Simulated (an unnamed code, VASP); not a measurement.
## TaSe2 (TaSe2 monolayer) in VASP and in the unnamed code

Contents of INCAR:

```
ALGO = Normal
EDIFF = 1E-7
ENCUT = 520
GGA = PE
ISIF = 2
ISMEAR = 0
LASPH = T
LCHARG = T
LELF = T
LREAL = F
LVHAR = T
LWAVE = F
NBANDS = 18
NELM = 100
PREC = Accurate
SIGMA = 0.02
```

KPOINTS

```
k-points
0
Gamma
  11 11 1
```

The input POSCAR:

```
TaSe2
1.0
    3.4718081248      0.0000000000      0.0000000000
   -1.7359040624      3.0066740331      0.0000000000
    0.0000000000      0.0000000000     18.3302755997
Ta Se
1 2
Direct
    0.6666666700      0.3333333300      0.4995355945
    0.3333333300      0.6666666700      0.4091591500
    0.3333333300      0.6666666700      0.5908408500
```

Input for the unnamed code:

```yaml
crystal:
  lattice:
    - [3.4718081248, 0.0, 0.0]
    - [-1.7359040624, 3.0066740331, 0.0]
    - [0.0, 0.0, 18.3302755997]
  atoms:
    - { symbol: Ta, position: [0.66666667, 0.33333333, 0.4995355945] }
    - { symbol: Se, position: [0.33333333, 0.66666667, 0.40915915] }
    - { symbol: Se, position: [0.33333333, 0.66666667, 0.59084085] }
hamiltonian:
  xc: pbe
  pseudopotentials:
    kind: all_electron
    lapw: { muffin_tin_radii: { Ta: 1.244, Se: 1.064 } }
kpoints:
  mp_grid: { grid: [11, 11, 1] }
scf:
  occupations: { method: gaussian, width: 0.02 }
  convergence: { dr2_threshold: 1.0e-09 }
output:
  eigenvalues: true
  forces: true
basis:
  ecutwfc: 400
```

Alike in both runs: task single point; functional PBE; k mesh 11 × 11 × 1; occupations gaussian, width 0.02 eV; no spin polarisation.

```csv
,VASP,unnamed code
version,VASP 6.6.1,unnamed code
potentials or method,"VASP PAW PBE potentials, release 64 (Ta_pv, Se)","all-electron LAPW, scalar-relativistic"
plane-wave cutoff (eV),520,see its input
```

|  | VASP | unnamed code | unnamed code less VASP |
| --- | --- | --- | --- |
| gap on the k mesh at the Fermi level (eV) | none | none | - |
| rms of the force components (eV/Å) | 0.103 | 0.094 | -0.0087 |

Atom by atom the forces differ by 0.012 eV/Å (rms over components). A gap of «none» marks a metal or a gap that the smearing closes. The unnamed code ran all-electron here, so the differences hold the error of VASP's frozen core and of both bases.

Spin-orbit coupling is left out, which matters for the levels of Ta.

Cost of the runs:

|  | VASP | unnamed code |
| --- | --- | --- |
| wall time | not given | 41 s |
| run on | 1 core | 4 threads |
| processor | Intel Xeon Platinum 8259CL (Skylake/Cascade Lake) | Intel Xeon at 2.7 GHz |
| launch command | `mpirun -np 1 vasp_std > vasp.out` | `dft run input.yaml --threads 4 --pin off --max-ram 10240MiB --backend cpu --events-out ev --progress --plain --runs-dir out` |

Each time is that of a single run on a shared host, so it is rough. A time includes anything else that the run computed. The unnamed code was a development build. These times show the scale of the cost.
